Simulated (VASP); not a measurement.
# LiBr (Fm-3m) in VASP: single point with LDA

Aim: the single point of LiBr with LDA.

Everything below comes from runs of VASP 6.6.1. Logs are shortened: lines on timing, memory, paths and dates and some standing lists are left out, and cuts for length are marked.

### 1 The crystal as given

Symmetry: Fm-3m, No. 225, cubic system. The conventional cell has a = 5.311 Å, b = 5.311 Å, c = 5.311 Å, α = 90.00°, β = 90.00°, γ = 90.00°. Li (site symmetry m-3m) is surrounded by 6 Br at 2.66 Å. Around Br (site symmetry m-3m) lie 6 Li at 2.66 Å.

### 2 Single point, LDA

INCAR

```
SYSTEM = LiBr
ALGO = Normal
EDIFF = 1E-7
ENCUT = 520
GGA = CA
ISIF = 2
ISMEAR = 0
LASPH = .TRUE.
LCHARG = .FALSE.
LREAL = .FALSE.
LWAVE = .FALSE.
NBANDS = 12
NELM = 80
PREC = Accurate
SIGMA = 0.02
```

KPOINTS

```
k-points
0
G
  6 6 6
  0 0 0
```

POSCAR

```
LiBr
1.0
    0.0000000000      2.6555918724      2.6555918724
    2.6555918724      0.0000000000      2.6555918724
    2.6555918724      2.6555918724      0.0000000000
Li Br
1 1
Direct
    0.0000000000      0.0000000000      0.0000000000
    0.5000000000      0.5000000000      0.5000000000
```

Potentials or basis: VASP PAW LDA potentials, release 64 (Li_sv, Br).

Run with:

```bash
cat potpaw_LDA.64/Li_sv/POTCAR potpaw_LDA.64/Br/POTCAR > POTCAR
mpirun -np 1 vasp_std > vasp.out
```

OUTCAR:

```text
SYSTEM = LiBr
   EDIFF = 1E-7
   ENCUT = 520
   GGA = CA
   ISIF = 2
   ISMEAR = 0
   LASPH = .TRUE.
   LREAL = .FALSE.
   NELM = 80
   PREC = Accurate

 ion  position               nearest neighbor table
   1  0.000  0.000  0.000-   2 2.66   2 2.66   2 2.66   2 2.66   2 2.66   2 2.66
   2  0.500  0.500  0.500-   1 2.66   1 2.66   1 2.66   1 2.66   1 2.66   1 2.66

  LATTYP: Found a face centered cubic cell.
 ALAT       =     5.3111837448

  Lattice vectors:

 A1 = (   0.0000000000,   2.6555918724,   2.6555918724)
 A2 = (   2.6555918724,   0.0000000000,   2.6555918724)
 A3 = (   2.6555918724,   2.6555918724,   0.0000000000)

Analysis of symmetry for initial positions (statically):
=====================================================================
 Subroutine PRICEL returns:
 Original cell was already a primitive cell.

 Routine SETGRP: Setting up the symmetry group for a
 face centered cubic supercell.

 Subroutine GETGRP returns: Found 48 space group operations
 (whereof 48 operations were pure point group operations)
 out of a pool of 48 trial point group operations.

The static configuration has the point symmetry O_h .

Analysis of symmetry for dynamics (positions and initial velocities):
=====================================================================
 Subroutine PRICEL returns:
 Original cell was already a primitive cell.

 Routine SETGRP: Setting up the symmetry group for a
 face centered cubic supercell.

 Subroutine GETGRP returns: Found 48 space group operations
 (whereof 48 operations were pure point group operations)
 out of a pool of 48 trial point group operations.

The dynamic configuration has the point symmetry O_h .

 Subroutine INISYM returns: Found 48 space group operations
 (whereof 48 operations are pure point group operations),
 and found     1 'primitive' translations

----------------------------------------------------------------------------------------

                                     Primitive cell

  volume of cell :      37.4554

  direct lattice vectors                    reciprocal lattice vectors
     0.000000000  2.655591872  2.655591872    -0.188281944  0.188281944  0.188281944
     2.655591872  0.000000000  2.655591872     0.188281944 -0.188281944  0.188281944
     2.655591872  2.655591872  0.000000000     0.188281944  0.188281944 -0.188281944

  length of vectors
     3.755574042  3.755574042  3.755574042     0.326113893  0.326113893  0.326113893

  position of ions in fractional coordinates (direct lattice)
[... 80 lines left out ...]
   PSTRESS=    0.0 pullay stress
   NELECT =      10.0000    total number of electrons
   NUPDOWN=      -1.0000    fix difference up-down
   EMIN   =  10.00;   EMAX   =-10.00  energy-range for DOS
   EFERMI =   0.00;   METHOD = LEGACY
   ISMEAR =     0;   SIGMA  =   0.02  broadening in eV -4-tet -1-fermi 0-gaus
   EFERMI_NEDOS =   21; number of points for ismear=-14 and -15
   IALGO  =     38    algorithm
   IMIX   =      4    mixing-type and parameters
     AMIX     =   0.40;   BMIX     =  1.00
     AMIX_MAG =   1.60;   BMIX_MAG =  1.00
  volume/ion in A,a.u.               =      18.73       126.38
  Fermi-wavevector in a.u.,A,eV,Ry     =   1.054153  1.992060 15.119308  1.111238
  Thomas-Fermi vector in A             =   2.189302
   LORBIT       =      0    0 simple, 1 ext, 2 COOP (PROOUT), +10 PAW based schemes
   GGA     = CA    functional components
   LHFCALC =     F    Hartree Fock is set to
   AEXX    =    0.0000 exact exchange contribution
   IVDW    =     0    specifies the selected vdW correction
   LEPSILON=     F    determine dielectric tensor
   LRPA    =     F    only Hartree local field effects (RPA)
 non-spin polarized calculation
 Gauss-broadening in eV      SIGMA  =   0.02
  energy-cutoff  :      520.00
  volume of cell :       37.46
 maximum number of plane-waves:      1018
   NGX = 13   NGY = 13   NGZ = 13

 number of electron      10.0000000 magnetization

 number of electron       9.9999995 magnetization

 Free energy of the ion-electron system (eV)
  ---------------------------------------------------
  ext. energy  EPLUGINS =         0.00000000
  ---------------------------------------------------
  free energy    TOTEN  =        -7.37390141 eV

  energy without entropy =       -7.37390141  energy(sigma->0) =       -7.37390141

 E-fermi :   1.1985     XC(G=0):  -9.2246

 val. band max:        1.0936493199   @ k =   0.0000   0.0000   0.0000
 cond. band min:       6.2650911535   @ k =   0.0000   0.0000   0.0000
 fundamental gap:      5.1714418336
 Fermi energy:         1.1984887643

 k-point     1 :       0.0000    0.0000    0.0000
  band No.  band energies     occupation
      1     -42.1296      2.00000
      2     -12.7552      2.00000
      3       1.0936      2.00000
      4       1.0936      2.00000
      5       1.0936      2.00000
      6       6.2651      0.00000
      7      11.5263      0.00000
      8      11.5263      0.00000
      9      11.5263      0.00000
     10      13.4738      0.00000
     11      13.4738      0.00000
     12      13.4738      0.00000
[... 211 lines left out ...]
 k-point    16 :      -0.3333    0.5000    0.1667
  band No.  band energies     occupation
      1     -42.1269      2.00000
      2     -11.8814      2.00000
      3      -1.9777      2.00000
      4      -0.9743      2.00000
      5      -0.2817      2.00000
      6       8.2928      0.00000
      7       9.2705      0.00000
      8      11.0410      0.00000
      9      12.0078      0.00000
     10      14.6011      0.00000
     11      16.7811      0.00000
     12      19.1608      0.00000

------------------------ aborting loop because EDIFF is reached ----------------------------------------

  FORCE on cell =-STRESS in cart. coord.  units (eV):
  Direction    XX          YY          ZZ          XY          YZ          ZX
  --------------------------------------------------------------------------------------
  -------------------------------------------------------------------------------------
  Total        0.0005388      0.0005388      0.0005388     -0.0000000     -0.0000000      0.0000000
  in kB        0.0230462      0.0230462      0.0230462     -0.0000000     -0.0000000      0.0000000
  external PRESSURE =       0.0230462 kB  Pullay stress =       0.0000000 kB

 VOLUME and BASIS-vectors are now :
 -----------------------------------------------------------------------------
  energy-cutoff  :      520.00
  volume of cell :       37.46
      direct lattice vectors                 reciprocal lattice vectors
     0.000000000  2.655591872  2.655591872    -0.188281944  0.188281944  0.188281944
     2.655591872  0.000000000  2.655591872     0.188281944 -0.188281944  0.188281944
     2.655591872  2.655591872  0.000000000     0.188281944  0.188281944 -0.188281944

 POSITION                                       TOTAL-FORCE (eV/Angst)
 -----------------------------------------------------------------------------------
      0.00000      0.00000      0.00000         0.000000      0.000000     -0.000000
      2.65559      2.65559      2.65559        -0.000000     -0.000000      0.000000
 -----------------------------------------------------------------------------------
    total drift:                                0.000000      0.000000      0.000000

  FREE ENERGIE OF THE ION-ELECTRON SYSTEM (eV)
  ---------------------------------------------------
  free  energy   TOTEN  =        -7.3739014091 eV

  energy  without entropy=       -7.3739014091  energy(sigma->0) =       -7.37390141
```

OSZICAR:

```text
N       E                     dE             d eps       ncg     rms          rms(c)
DAV:   1     0.364280263265E+02    0.36428E+02   -0.39043E+03   384   0.756E+02
DAV:   2    -0.525466894817E+01   -0.41683E+02   -0.40067E+02   484   0.131E+02
DAV:   3    -0.734523554928E+01   -0.20906E+01   -0.20850E+01   504   0.307E+01
DAV:   4    -0.741083501143E+01   -0.65599E-01   -0.65571E-01   516   0.498E+00
DAV:   5    -0.741146887743E+01   -0.63387E-03   -0.63385E-03   508   0.510E-01    0.210E+00
DAV:   6    -0.737911321940E+01    0.32356E-01   -0.41533E-02   480   0.887E-01    0.130E+00
DAV:   7    -0.737394946437E+01    0.51638E-02   -0.22243E-02   560   0.706E-01    0.409E-01
DAV:   8    -0.737390187068E+01    0.47594E-04   -0.16842E-03   444   0.246E-01    0.534E-02
DAV:   9    -0.737389742058E+01    0.44501E-05   -0.51160E-05   496   0.458E-02    0.160E-02
DAV:  10    -0.737390147276E+01   -0.40522E-05   -0.36260E-06   480   0.129E-02    0.436E-03
DAV:  11    -0.737390140907E+01    0.63691E-07   -0.65833E-07   432   0.495E-03
   1 F= -.73739014E+01 E0= -.73739014E+01  d E =-.182576E-15
```

Run time: 3 s. Hardware: 1 thread of Intel Xeon 6975P-C (Granite Rapids), shared host; peak memory 0.13 GiB.

Results:

```yaml
Free_energy: -7.3739 eV
Band_gap_on_the_k_mesh: 5.17 eV, direct
```

Caveat: the cutoff is under 1.25 times the usual one of these potentials, so pressure, stress and relaxed cells hold a basis-set (Pulay) error. LDA gaps usually lie below the measured ones, often by a third to a half.
